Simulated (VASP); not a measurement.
# ZrBeB (P-6m2) in VASP: single point with PBEsol

Aim: the single point of ZrBeB with PBEsol.

Everything below comes from runs of VASP 6.6.1. Logs are shortened: lines on timing, memory, paths and dates and some standing lists are left out, and cuts for length are marked.

## (1) The structure

Symmetry: P-6m2, No. 187, hexagonal system. Conventional cell: a = 3.413 Å, b = 3.413 Å, c = 3.496 Å, α = 90.00°, β = 90.00°, γ = 120.00°. Zr (site symmetry -6m2) is surrounded by 6 Be at 2.63 Å and 6 B at 2.63 Å. Around Be (site symmetry -6m2) lie 3 B at 1.97 Å. B (site symmetry -6m2) has 3 Be at 1.97 Å as nearest neighbours.

The cell comes from a database or a generator and needn't be the stable form of this composition.

## (2) Single point, PBEsol

The input, INCAR:

```
PREC = Accurate ; ENCUT = 520
EDIFF = 1E-7 ; ISMEAR = 1
SIGMA = 0.1 ; LREAL = False
LASPH = True ; NELM = 80
ALGO = Normal ; ISIF = 2
LWAVE = False ; LCHARG = True
GGA = PS ; LELF = True
LVHAR = True ; NBANDS = 16
```

The input, KPOINTS:

```
Automatic mesh
0
Gamma
  7 7 6
```

The input, POSCAR:

```
ZrBeB
1.0
    3.4132671100      0.0000000000      0.0000000000
   -1.7066335600      2.9559760300      0.0000000000
    0.0000000000      0.0000000000      3.4960231300
Zr Be B
1 1 1
Direct
    0.0000000000      0.0000000000      0.0000000000
    0.3333333333      0.6666666667      0.5000000000
    0.6666666667      0.3333333333      0.5000000000
```

Potentials or basis: VASP PAW PBE potentials, release 64 (Zr_sv, Be, B).

The run is started by

```console
$ cat potpaw_PBE.64/Zr_sv/POTCAR potpaw_PBE.64/Be/POTCAR potpaw_PBE.64/B/POTCAR > POTCAR
$ mpirun -np 1 vasp_std > vasp.out
```

OUTCAR:

```text
PREC = Accurate
   ENCUT = 520
   EDIFF = 1E-7
   ISMEAR = 1
   LREAL = False
   LASPH = True
   NELM = 80
   ISIF = 2
   GGA = PS

 ion  position               nearest neighbor table
   1  0.000  0.000  0.000-   3 2.63   3 2.63   2 2.63   2 2.63   2 2.63   3 2.63   2 2.63   3 2.63
                             3 2.63   3 2.63   2 2.63   2 2.63
   2  0.333  0.667  0.500-   3 1.97   3 1.97   3 1.97   1 2.63   1 2.63   1 2.63   1 2.63   1 2.63
                             1 2.63
   3  0.667  0.333  0.500-   2 1.97   2 1.97   2 1.97   1 2.63   1 2.63   1 2.63   1 2.63   1 2.63
                             1 2.63

  LATTYP: Found a hexagonal cell.
 ALAT       =     3.4132671100
 C/A-ratio  =     1.0242453981

  Lattice vectors:

 A1 = (   3.4132671100,   0.0000000000,   0.0000000000)
 A2 = (  -1.7066335600,   2.9559760300,   0.0000000000)
 A3 = (   0.0000000000,   0.0000000000,   3.4960231300)

Analysis of symmetry for initial positions (statically):
=====================================================================
 Subroutine PRICEL returns:
 Original cell was already a primitive cell.

 Routine SETGRP: Setting up the symmetry group for a
 hexagonal supercell.

 Subroutine GETGRP returns: Found 12 space group operations
 (whereof 12 operations were pure point group operations)
 out of a pool of 24 trial point group operations.

The static configuration has the point symmetry D_3h.

Analysis of symmetry for dynamics (positions and initial velocities):
=====================================================================
 Subroutine PRICEL returns:
 Original cell was already a primitive cell.

 Routine SETGRP: Setting up the symmetry group for a
 hexagonal supercell.

 Subroutine GETGRP returns: Found 12 space group operations
 (whereof 12 operations were pure point group operations)
 out of a pool of 24 trial point group operations.

The dynamic configuration has the point symmetry D_3h.

 Subroutine INISYM returns: Found 12 space group operations
 (whereof 12 operations are pure point group operations),
 and found     1 'primitive' translations

----------------------------------------------------------------------------------------

                                     Primitive cell

  volume of cell :      35.2733

  direct lattice vectors                    reciprocal lattice vectors
     3.413267110  0.000000000  0.000000000     0.292974434  0.169148869  0.000000000
[... 84 lines left out ...]
   LSORBIT =      F    spin-orbit coupling
   LASPH  =      T    aspherical Exc in radial PAW
   ENCUT  =  520.0 eV  38.22 Ry    6.18 a.u.   6.35  6.35  6.50*2*pi/ulx,y,z
   NELM   =     80;   NELMIN=  2; NELMDL= -5     # of ELM steps
   EDIFF  = 0.1E-06   stopping-criterion for ELM
   LREAL  =      F    real-space projection
   EDIFFG = 0.1E-05   stopping-criterion for IOM
   NSW    =      0    number of steps for IOM
   IBRION =     -1    ionic relax: 0-MD 1-quasi-New 2-CG
   NFREE  =      0    steps in history (QN), initial steepest desc. (CG)
   ISIF   =      2    stress and relaxation
   ISYM   =      2    0-nonsym 1-usesym 2-fastsym
   POTIM  = 0.5000    time-step for ionic-motion
   TEBEG  =    0.0;   TEEND  =   0.0 temperature during run
   PSTRESS=    0.0 pullay stress
   NELECT =      17.0000    total number of electrons
   NUPDOWN=      -1.0000    fix difference up-down
   EMIN   =  10.00;   EMAX   =-10.00  energy-range for DOS
   EFERMI =   0.00;   METHOD = LEGACY
   ISMEAR =     1;   SIGMA  =   0.10  broadening in eV -4-tet -1-fermi 0-gaus
   EFERMI_NEDOS =   21; number of points for ismear=-14 and -15
   IALGO  =     38    algorithm
   IMIX   =      4    mixing-type and parameters
     AMIX     =   0.40;   BMIX     =  1.00
     AMIX_MAG =   1.60;   BMIX_MAG =  1.00
  volume/ion in A,a.u.               =      11.76        79.35
  Fermi-wavevector in a.u.,A,eV,Ry     =   1.283540  2.425538 22.415247  1.647474
  Thomas-Fermi vector in A             =   2.415787
   LORBIT       =      0    0 simple, 1 ext, 2 COOP (PROOUT), +10 PAW based schemes
   GGA     = PS    functional components
   LHFCALC =     F    Hartree Fock is set to
   AEXX    =    0.0000 exact exchange contribution
   IVDW    =     0    specifies the selected vdW correction
   LEPSILON=     F    determine dielectric tensor
   LRPA    =     F    only Hartree local field effects (RPA)
 non-spin polarized calculation
 Methfessel and Paxton  Order N= 1 SIGMA  =   0.10
  energy-cutoff  :      520.00
  volume of cell :       35.27
 maximum number of plane-waves:       973
 NGX is ok and might be reduce to    28
   NGX = 13   NGY = 13   NGZ = 13

 number of electron      17.0000000 magnetization

 Free energy of the ion-electron system (eV)
  ---------------------------------------------------
  ext. energy  EPLUGINS =         0.00000000
  ---------------------------------------------------
  free energy    TOTEN  =       -21.94419973 eV

  energy without entropy =      -21.94362684  energy(sigma->0) =      -21.94400877

 E-fermi :   7.6816     XC(G=0): -11.6552

 val. band max:        7.6671923485   @ k =   0.2857  -0.0000   0.3333
 cond. band min:       7.6931543905   @ k =   0.1429   0.1429   0.5000
 fundamental gap:      0.0259620420
 Fermi energy:         7.6816257483

 k-point     1 :       0.0000    0.0000    0.0000
  band No.  band energies     occupation
      1     -39.9472      2.00000
      2     -17.9797      2.00000
      3     -17.8166      2.00000
      4     -17.8166      2.00000
      5      -1.3383      2.00000
      6       6.8800      2.00000
[... 433 lines left out ...]
      3     -18.1021      2.00000
      4     -18.0446      2.00000
      5       1.5261      2.00000
      6       3.8151      2.00000
[... 8 lines left out ...]
     15      16.9226      0.00000
     16      18.9117      0.00000

 [... further k-points ...]
[... 5 lines left out ...]
  --------------------------------------------------------------------------------------
  -------------------------------------------------------------------------------------
  Total       -0.6586400     -0.6586400     -1.2286558      0.0000000     -0.0000000      0.0000000
  in kB      -29.9166649    -29.9166650    -55.8078538      0.0000001     -0.0000000      0.0000000
  external PRESSURE =     -38.5470613 kB  Pullay stress =       0.0000000 kB

 VOLUME and BASIS-vectors are now :
 -----------------------------------------------------------------------------
  energy-cutoff  :      520.00
  volume of cell :       35.27
      direct lattice vectors                 reciprocal lattice vectors
     3.413267110  0.000000000  0.000000000     0.292974434  0.169148869  0.000000000
    -1.706633560  2.955976030  0.000000000     0.000000000  0.338297736  0.000000000
     0.000000000  0.000000000  3.496023130     0.000000000  0.000000000  0.286039297

 POSITION                                       TOTAL-FORCE (eV/Angst)
 -----------------------------------------------------------------------------------
      0.00000      0.00000      0.00000        -0.000000     -0.000000      0.000000
     -0.00000      1.97065      1.74801        -0.000000      0.000000      0.000000
      1.70663      0.98533      1.74801         0.000000     -0.000000      0.000000
 -----------------------------------------------------------------------------------
    total drift:                               -0.000000      0.000000      0.000000

  FREE ENERGIE OF THE ION-ELECTRON SYSTEM (eV)
  ---------------------------------------------------
  free  energy   TOTEN  =       -21.9441997271 eV

  energy  without entropy=      -21.9436268427  energy(sigma->0) =      -21.94400877
```

OSZICAR:

```text
N       E                     dE             d eps       ncg     rms          rms(c)
DAV:   1     0.927347653630E+02    0.92735E+02   -0.83408E+03  1024   0.999E+02
DAV:   2    -0.209032541208E+02   -0.11364E+03   -0.10785E+03  1328   0.268E+02
DAV:   3    -0.249159481479E+02   -0.40127E+01   -0.39836E+01  1648   0.437E+01
DAV:   4    -0.249856213806E+02   -0.69673E-01   -0.69656E-01  1240   0.531E+00
DAV:   5    -0.249871396014E+02   -0.15182E-02   -0.15182E-02  1536   0.599E-01    0.166E+01
DAV:   6    -0.219978299849E+02    0.29893E+01   -0.43965E+00  1224   0.160E+01    0.614E+00
DAV:   7    -0.219517292710E+02    0.46101E-01   -0.42838E-01  1424   0.420E+00    0.280E+00
DAV:   8    -0.219456573597E+02    0.60719E-02   -0.78658E-02  1288   0.168E+00    0.453E-01
DAV:   9    -0.219450659644E+02    0.59140E-03   -0.11421E-02  1160   0.689E-01    0.193E-01
DAV:  10    -0.219442246101E+02    0.84135E-03   -0.27148E-03  1208   0.450E-01    0.335E-02
DAV:  11    -0.219442031535E+02    0.21457E-04   -0.15384E-04  1200   0.114E-01    0.154E-02
DAV:  12    -0.219442000370E+02    0.31164E-05   -0.93383E-06  1312   0.258E-02    0.108E-02
DAV:  13    -0.219441996002E+02    0.43683E-06   -0.15436E-06  1296   0.964E-03    0.895E-04
DAV:  14    -0.219441997617E+02   -0.16157E-06   -0.69090E-08   744   0.241E-03    0.812E-04
DAV:  15    -0.219441997271E+02    0.34663E-07   -0.13102E-08   600   0.920E-04
   1 F= -.21944200E+02 E0= -.21944009E+02  d E =-.572884E-03
```

stdout:

```text
POSCAR found type information on POSCAR ZrBeB
 POSCAR found :  3 types and       3 ions
 scaLAPACK will be used
 -----------------------------------------------------------------------------
|                                                                             |
|                                                                             |
|     You enforced a specific xc type in the INCAR file but a different       |
|     I HOPE YOU KNOW WHAT YOU ARE DOING!                                     |
|                                                                             |
 -----------------------------------------------------------------------------

 LDA part: xc-table for (Slater+PW92), standard interpolation
 POSCAR, INCAR and KPOINTS ok, starting setup
 FFT: planning ... GRIDC
 FFT: planning ... GRID_SOFT
 FFT: planning ... GRID
 WAVECAR not read
 entering main loop
```

Wall time 30 s (1 thread of Intel Xeon Platinum 8375C at 2.90GHz (Ice Lake), shared host); peak memory 0.17 GiB.

What came out:

| Item | Value |
| --- | --- |
| Free energy | -21.9442 eV |
| Pressure | -3.9 GPa |
| Band gap on the k mesh | none (metal or under the smearing width) |

Stress tensor (GPa, compression positive):
```
-2.99  0.00  0.00
 0.00 -2.99  0.00
 0.00  0.00 -5.58
```

Levels at points of the mesh, in eV from the Fermi level:
```tsv
k point	band 5	band 6	band 7	band 8	band 9	band 10	band 11	band 12
(0.00, 0.00, 0.00)	-9.02	-0.80	-0.71	-0.71	0.72	4.09	4.09	5.66
(0.00, 0.00, 0.50)	-6.75	-4.78	0.94	0.94	1.82	1.82	2.28	2.28
```

Caveat: the PAW data sets were made with another functional, which shifts forces and pressure a little.
